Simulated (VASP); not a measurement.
Runs of VASP 6.6.1 on SrMg. Symmetry: Pm-3m, No. 221, cubic system. Conventional cell: a = 3.900 Å, b = 3.900 Å, c = 3.900 Å, α = 90.00°, β = 90.00°, γ = 90.00°. Around Sr (site symmetry m-3m) lie 8 Mg at 3.38 Å. Around Mg (site symmetry m-3m) lie 8 Sr at 3.38 Å. 

```csv
task,level,cell,gap on the mesh (eV),pressure (GPa)
single point,PBEsol,"functional pbesol, volume scaled by 1.04",none,3.6
electric field gradients,PBEsol,as given,none,(a)
electric field gradients,r2SCAN,as given,none,6.7
electric field gradients,PBEsol,"functional pbesol, volume scaled by 1.04, PAW files",none,3.6
```

Alike in all rows: potentials or basis VASP PAW PBE potentials, release 64 (Sr_sv, Mg); no spin polarisation; k mesh 11 × 11 × 11; cutoff (eV) 520; smearing fermi-dirac 0.08 eV.

**Question.** Fill in the values left out.

**Answer.** (a) 5.0.

Caveats: the PAW data sets were made with another functional, which shifts forces and pressure a little.

A k mesh can miss the band edges, and the runs leave out spin-orbit coupling on Sr.

A gap of «none» marks a metal or a gap under the smearing width.

Time and hardware: 4 timed runs behind this (inputs of 2 atoms) took 27 s to 1.8 min of wall time each, on one MPI rank of Intel Xeon Platinum 8488C (Sapphire Rapids). Among them: PBEsol single point, 27 s. Launch command: `mpirun -np 1 vasp_std > vasp.out`. The hosts were shared, so the times are rough.
